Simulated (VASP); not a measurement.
# BiPO4 (P2_1/m) in VASP: a series of runs

The runs below take BiPO4 through single point, relaxation of cell and atoms, with PBEsol+D3(BJ), BLYP+D3(BJ).

All numbers are computed with VASP 6.6.1; they aren't measurements. Logs are shortened: lines on timing, memory, paths and dates and some standing lists are left out, and cuts for length are marked.

## Step 1: The cell of the first run

The structure is monoclinic, space group P2_1/m (No. 11). The conventional cell has a = 4.688 Å, b = 7.135 Å, c = 4.693 Å, α = 90.00°, β = 95.67°, γ = 90.00°. Within 3.1 Å of Bi (site symmetry m) lie 8 O at 2.38 to 2.64 Å and 1 P at 3.05 Å. P (site symmetry m) has 4 O at 1.54 to 1.55 Å within 2.1 Å. Within 2.1 Å of O (site symmetry 1) lie 1 P at 1.55 Å. Within 2.1 Å of O (site symmetry m) lie 1 P at 1.54 Å. Within 2.1 Å of O (site symmetry m) lie 1 P at 1.54 Å.

## Step 2: Single point, PBEsol+D3(BJ)

Input file INCAR:

```
PREC = Accurate
ENCUT = 520
EDIFF = 1E-6
ISMEAR = 0
SIGMA = 0.02
LREAL = F
LASPH = T
NELM = 100
ALGO = Normal
ISIF = 2
LWAVE = F
LCHARG = F
GGA = PS
IVDW = 12
NBANDS = 56
```

Input file KPOINTS:

```
regular mesh
0
Gamma
  4 4 4
```

Input file POSCAR:

```
BiPO4
1.0
    4.6925856578      0.0000000000     -0.0106754039
    0.0000000000      7.1354314389      0.0000000000
   -0.4524624445      0.0000000000      4.6662574196
Bi P O
2 2 8
Direct
    0.8643331244      0.2500000000      0.8629270357
    0.1356668756      0.7500000000      0.1370729643
    0.3482832173      0.2500000000      0.3461568271
    0.6517167827      0.7500000000      0.6538431729
    0.1930529087      0.4197272742      0.1918273917
    0.6807584573      0.7500000000      0.3292425176
    0.8069470913      0.9197272742      0.8081726083
    0.8069470913      0.5802727258      0.8081726083
    0.1930529087      0.0802727258      0.1918273917
    0.3192415427      0.2500000000      0.6707574824
    0.6722072467      0.2500000000      0.3145450531
    0.3277927533      0.7500000000      0.6854549469
```

Potentials or basis: VASP PAW PBE potentials, release 64 (Bi_d, P, O).

The run is started by

```sh
$ cat potpaw_PBE.64/Bi_d/POTCAR potpaw_PBE.64/P/POTCAR potpaw_PBE.64/O/POTCAR > POTCAR
$ mpirun -np 1 vasp_std > vasp.out
```

OUTCAR:

```text
PREC = Accurate
   ENCUT = 520
   EDIFF = 1E-6
   ISMEAR = 0
   LREAL = F
   LASPH = T
   NELM = 100
   ISIF = 2
   GGA = PS
   IVDW = 12
 IVDW          = 12

 ion  position               nearest neighbor table
   1  0.864  0.250  0.863-  11 2.38   8 2.38   7 2.38  10 2.40   5 2.40   9 2.40  10 2.63  11 2.64
                             3 3.05   3 3.25
   2  0.136  0.750  0.137-  12 2.38   9 2.38   5 2.38   6 2.40   7 2.40   8 2.40   6 2.63  12 2.64
                             4 3.05   4 3.25
   3  0.348  0.250  0.346-  10 1.54  11 1.54   5 1.55   9 1.55   1 3.05   1 3.25
   4  0.652  0.750  0.654-   6 1.54  12 1.54   8 1.55   7 1.55   2 3.05   2 3.25
   5  0.193  0.420  0.192-   3 1.55   2 2.38   1 2.40
   6  0.681  0.750  0.329-   4 1.54   2 2.40   2 2.63
   7  0.807  0.920  0.808-   4 1.55   1 2.38   2 2.40
   8  0.807  0.580  0.808-   4 1.55   1 2.38   2 2.40
   9  0.193  0.080  0.192-   3 1.55   2 2.38   1 2.40
  10  0.319  0.250  0.671-   3 1.54   1 2.40   1 2.63
  11  0.672  0.250  0.315-   3 1.54   1 2.38   1 2.64
  12  0.328  0.750  0.685-   4 1.54   2 2.38   2 2.64

  LATTYP: Found a simple monoclinic cell.
 ALAT       =     4.6881425501
 B/A-ratio  =     1.5220167396
 C/A-ratio  =     1.0009503232
 COS(beta)  =    -0.0987761677

  Lattice vectors:

 A1 = (  -0.4524624445,   0.0000000000,   4.6662574196)
 A2 = (   0.0000000000,  -7.1354314389,   0.0000000000)
 A3 = (   4.6925856578,   0.0000000000,  -0.0106754039)

Analysis of symmetry for initial positions (statically):
=====================================================================
 Subroutine PRICEL returns:
 Original cell was already a primitive cell.

 Routine SETGRP: Setting up the symmetry group for a
 simple monoclinic supercell.

 Subroutine GETGRP returns: Found  4 space group operations
 (whereof  2 operations were pure point group operations)
 out of a pool of  4 trial point group operations.

The static configuration has the point symmetry S_2 .
 The point group associated with its full space group is C_2h.

Analysis of symmetry for dynamics (positions and initial velocities):
=====================================================================
 Subroutine PRICEL returns:
 Original cell was already a primitive cell.

 Routine SETGRP: Setting up the symmetry group for a
 simple monoclinic supercell.

 Subroutine GETGRP returns: Found  4 space group operations
 (whereof  2 operations were pure point group operations)
 out of a pool of  4 trial point group operations.

The dynamic configuration has the point symmetry S_2 .
 The point group associated with its full space group is C_2h.

 Subroutine INISYM returns: Found  4 space group operations
 (whereof  2 operations are pure point group operations),
 and found     1 'primitive' translations

----------------------------------------------------------------------------------------

                                     Primitive cell

  volume of cell :     156.2087

  direct lattice vectors                    reciprocal lattice vectors
     4.692585658  0.000000000 -0.010675404     0.213149149  0.000000000  0.020667952
     0.000000000  7.135431439  0.000000000     0.000000000  0.140145695  0.000000000
    -0.452462445  0.000000000  4.666257420     0.000487640  0.000000000  0.214351792

  length of vectors
     4.692597801  7.135431439  4.688142550     0.214148836  0.140145695  0.214352346

  position of ions in fractional coordinates (direct lattice)
     0.864333124  0.250000000  0.862927036
     0.135666876  0.750000000  0.137072964
     0.348283217  0.250000000  0.346156827
     0.651716783  0.750000000  0.653843173
     0.193052909  0.419727274  0.191827392
     0.680758457  0.750000000  0.329242518
     0.806947091  0.919727274  0.808172608
     0.806947091  0.580272726  0.808172608
     0.193052909  0.080272726  0.191827392
     0.319241543  0.250000000  0.670757482
     0.672207247  0.250000000  0.314545053
     0.327792753  0.750000000  0.685454947

  ion indices of the primitive-cell ions
   primitive index   ion index
                 1           1
                 2           2
                 3           3
                 4           4
                 5           5
                 6           6
                 7           7
                 8           8
                 9           9
                10          10
                11          11
                12          12

----------------------------------------------------------------------------------------

 KPOINTS: regular mesh

Automatic generation of k-mesh.
 Grid dimensions read from file:
 generate k-points for:    4    4    4

 Generating k-lattice:

  Cartesian coordinates                     Fractional coordinates (reciprocal lattice)
     0.053287287  0.000000000  0.005166988     0.250000000  0.000000000  0.000000000
     0.000000000  0.035036424  0.000000000     0.000000000  0.250000000  0.000000000
     0.000121910  0.000000000  0.053587948     0.000000000  0.000000000  0.250000000

  Length of vectors
     0.053537209  0.035036424  0.053588087

  Shift w.r.t. Gamma in fractional coordinates (k-lattice)
     0.000000000  0.000000000  0.000000000

 Subroutine IBZKPT returns following result:
 ===========================================

 Found     30 irreducible k-points:

 Following reciprocal coordinates:
            Coordinates               Weight
  0.000000  0.000000  0.000000      1.000000
  0.250000  0.000000  0.000000      2.000000
  0.500000  0.000000  0.000000      1.000000
  0.000000  0.250000  0.000000      2.000000
  0.250000  0.250000  0.000000      4.000000
  0.500000  0.250000  0.000000      2.000000
[... 16 lines left out ...]
  0.250000  0.000000  0.500000      2.000000
  0.500000  0.000000  0.500000      1.000000
 [... further k-points ...]
   k-points           NKPTS =     30   k-points in BZ     NKDIM =     30   number of bands    NBANDS=     56
   number of dos      NEDOS =    301   number of ions     NIONS =     12
   total plane-waves  NPLWV =  69984
   dimension x,y,z NGX =    36 NGY =   54 NGZ =   36
   dimension x,y,z NGXF=    72 NGYF=  108 NGZF=   72
   ions per type =               2   2   8
   NGX,Y,Z   is equivalent  to a cutoff of  12.75, 12.58, 12.77 a.u.
   NGXF,Y,Z  is equivalent  to a cutoff of  25.51, 25.16, 25.53 a.u.
 SYSTEM =  unknown system
   PREC   = accura    normal or accurate (medium, high low for compatibility)
   ISTART =      0    job   : 0-new  1-cont  2-samecut
   ICHARG =      2    charge: 1-file 2-atom 10-const
   ISPIN  =      1    spin polarized calculation?
   LNONCOLLINEAR =      F non collinear calculations
   LSORBIT =      F    spin-orbit coupling
   LASPH  =      T    aspherical Exc in radial PAW
   ENCUT  =  520.0 eV  38.22 Ry    6.18 a.u.   8.73 13.27  8.72*2*pi/ulx,y,z
   NELM   =    100;   NELMIN=  2; NELMDL= -5     # of ELM steps
   EDIFF  = 0.1E-05   stopping-criterion for ELM
   LREAL  =      F    real-space projection
   EDIFFG = 0.1E-04   stopping-criterion for IOM
   NSW    =      0    number of steps for IOM
   IBRION =     -1    ionic relax: 0-MD 1-quasi-New 2-CG
   NFREE  =      0    steps in history (QN), initial steepest desc. (CG)
   ISIF   =      2    stress and relaxation
   ISYM   =      2    0-nonsym 1-usesym 2-fastsym
   POTIM  = 0.5000    time-step for ionic-motion
   TEBEG  =    0.0;   TEEND  =   0.0 temperature during run
   PSTRESS=    0.0 pullay stress
   NELECT =      88.0000    total number of electrons
   NUPDOWN=      -1.0000    fix difference up-down
   EMIN   =  10.00;   EMAX   =-10.00  energy-range for DOS
   EFERMI =   0.00;   METHOD = LEGACY
   ISMEAR =     0;   SIGMA  =   0.02  broadening in eV -4-tet -1-fermi 0-gaus
   EFERMI_NEDOS =   21; number of points for ismear=-14 and -15
   IALGO  =     38    algorithm
   IMIX   =      4    mixing-type and parameters
     AMIX     =   0.40;   BMIX     =  1.00
     AMIX_MAG =   1.60;   BMIX_MAG =  1.00
  volume/ion in A,a.u.               =      13.02        87.85
  Fermi-wavevector in a.u.,A,eV,Ry     =   1.352074  2.555050 24.872884  1.828105
  Thomas-Fermi vector in A             =   2.479443
   LORBIT       =      0    0 simple, 1 ext, 2 COOP (PROOUT), +10 PAW based schemes
   GGA     = PS    functional components
   LHFCALC =     F    Hartree Fock is set to
   AEXX    =    0.0000 exact exchange contribution
   IVDW    =    12    specifies the selected vdW correction
   LEPSILON=     F    determine dielectric tensor
   LRPA    =     F    only Hartree local field effects (RPA)
 non-spin polarized calculation
 Gauss-broadening in eV      SIGMA  =   0.02
  energy-cutoff  :      520.00
  volume of cell :      156.21
 maximum number of plane-waves:      4223
 NGX is ok and might be reduce to    36
   NGX = 17   NGY = 27   NGZ = 17

 number of electron      88.0000006 magnetization

 Free energy of the ion-electron system (eV)
  ---------------------------------------------------
  ext. energy  EPLUGINS =         0.00000000
  ---------------------------------------------------
  free energy    TOTEN  =       -85.72920954 eV

  energy without entropy =      -85.72920954  energy(sigma->0) =      -85.72920954

 E-fermi :   4.1409     XC(G=0): -10.5405

 val. band max:        4.0212956592   @ k =   0.5000   0.5000   0.0000
 cond. band min:       7.8090017697   @ k =   0.5000   0.0000   0.0000
 fundamental gap:      3.7877061105
 Fermi energy:         4.1408661181

 k-point     1 :       0.0000    0.0000    0.0000
  band No.  band energies     occupation
      1     -17.8692      2.00000
      2     -17.7409      2.00000
      3     -17.6737      2.00000
      4     -17.6632      2.00000
      5     -17.6526      2.00000
      6     -17.6508      2.00000
[... 1405 lines left out ...]
     55      14.0670      0.00000
     56      14.1891      0.00000

 [... further k-points ...]

------------------------ aborting loop because EDIFF is reached ----------------------------------------

 Edisp (eV)   -2.07566

 E8    (eV) :    -1.2596

  FORCE on cell =-STRESS in cart. coord.  units (eV):
  Direction    XX          YY          ZZ          XY          YZ          ZX
  --------------------------------------------------------------------------------------
  -------------------------------------------------------------------------------------
  Total       0.04087    -0.13193     0.04499     0.00000     0.00000     0.02670
  in kB       0.41916    -1.35320     0.46143     0.00000     0.00000     0.27383
  external pressure =       -0.16 kB  Pullay stress =        0.00 kB

 VOLUME and BASIS-vectors are now :
 -----------------------------------------------------------------------------
  energy-cutoff  :      520.00
  volume of cell :      156.21
      direct lattice vectors                 reciprocal lattice vectors
     4.692585658  0.000000000 -0.010675404     0.213149149  0.000000000  0.020667952
     0.000000000  7.135431439  0.000000000     0.000000000  0.140145695  0.000000000
    -0.452462445  0.000000000  4.666257420     0.000487640  0.000000000  0.214351792

 POSITION                                       TOTAL-FORCE (eV/Angst)
 -----------------------------------------------------------------------------------
      3.66552      1.78386      4.01741        -0.011408      0.000000     -0.014501
      0.57461      5.35157      0.63817         0.011408      0.000000      0.014501
      1.47773      1.78386      1.61154        -0.007249      0.000000     -0.008641
      2.76240      5.35157      3.04404         0.007249     -0.000000      0.008641
      0.81912      2.99494      0.89306         0.005015      0.022935      0.005176
      3.04555      5.35157      1.52906         0.005985      0.000000     -0.028552
      3.42100      6.56265      3.76253        -0.005015      0.022935     -0.005176
      3.42100      4.14050      3.76253        -0.005015     -0.022935     -0.005176
      0.81912      0.57278      0.89306         0.005015     -0.022935      0.005176
      1.19458      1.78386      3.12652        -0.005985      0.000000      0.028552
      3.01207      1.78386      1.46057         0.027143      0.000000     -0.002694
      1.22805      5.35157      3.19501        -0.027143      0.000000      0.002694
 -----------------------------------------------------------------------------------
    total drift:                               -0.000000      0.000000     -0.000000

  FREE ENERGIE OF THE ION-ELECTRON SYSTEM (eV)
  ---------------------------------------------------
  free  energy   TOTEN  =       -87.8048679641 eV

  energy  without entropy=      -87.8048679641  energy(sigma->0) =      -87.80486796
```

Run time: 3.7 min. Hardware: 1 thread of Intel Xeon Platinum 8375C at 2.90GHz (Ice Lake), shared host; peak memory 0.37 GiB.

What came out:

| Item | Value |
| --- | --- |
| Free energy | -87.8049 eV |
| Pressure | 0.0 GPa |
| Largest force | 0.029 eV/Å |
| Band gap on the k mesh | 3.79 eV, indirect (least direct gap 4.13 eV) |
| Dispersion energy per atom | -0.173 eV |

Forces on the atoms (eV/Å):
```
Bi  -0.011  0.000 -0.015
Bi   0.011  0.000  0.015
P   -0.007  0.000 -0.009
P    0.007  0.000  0.009
O    0.005  0.023  0.005
O    0.006  0.000 -0.029
O   -0.005  0.023 -0.005
O   -0.005 -0.023 -0.005
O    0.005 -0.023  0.005
O   -0.006  0.000  0.029
O    0.027  0.000 -0.003
O   -0.027  0.000  0.003
```

Caveat: the PAW data sets were made with another functional, which shifts forces and pressure a little; spin-orbit coupling is left out, which moves the levels of the heavy elements.

[end of part 1 of 3]
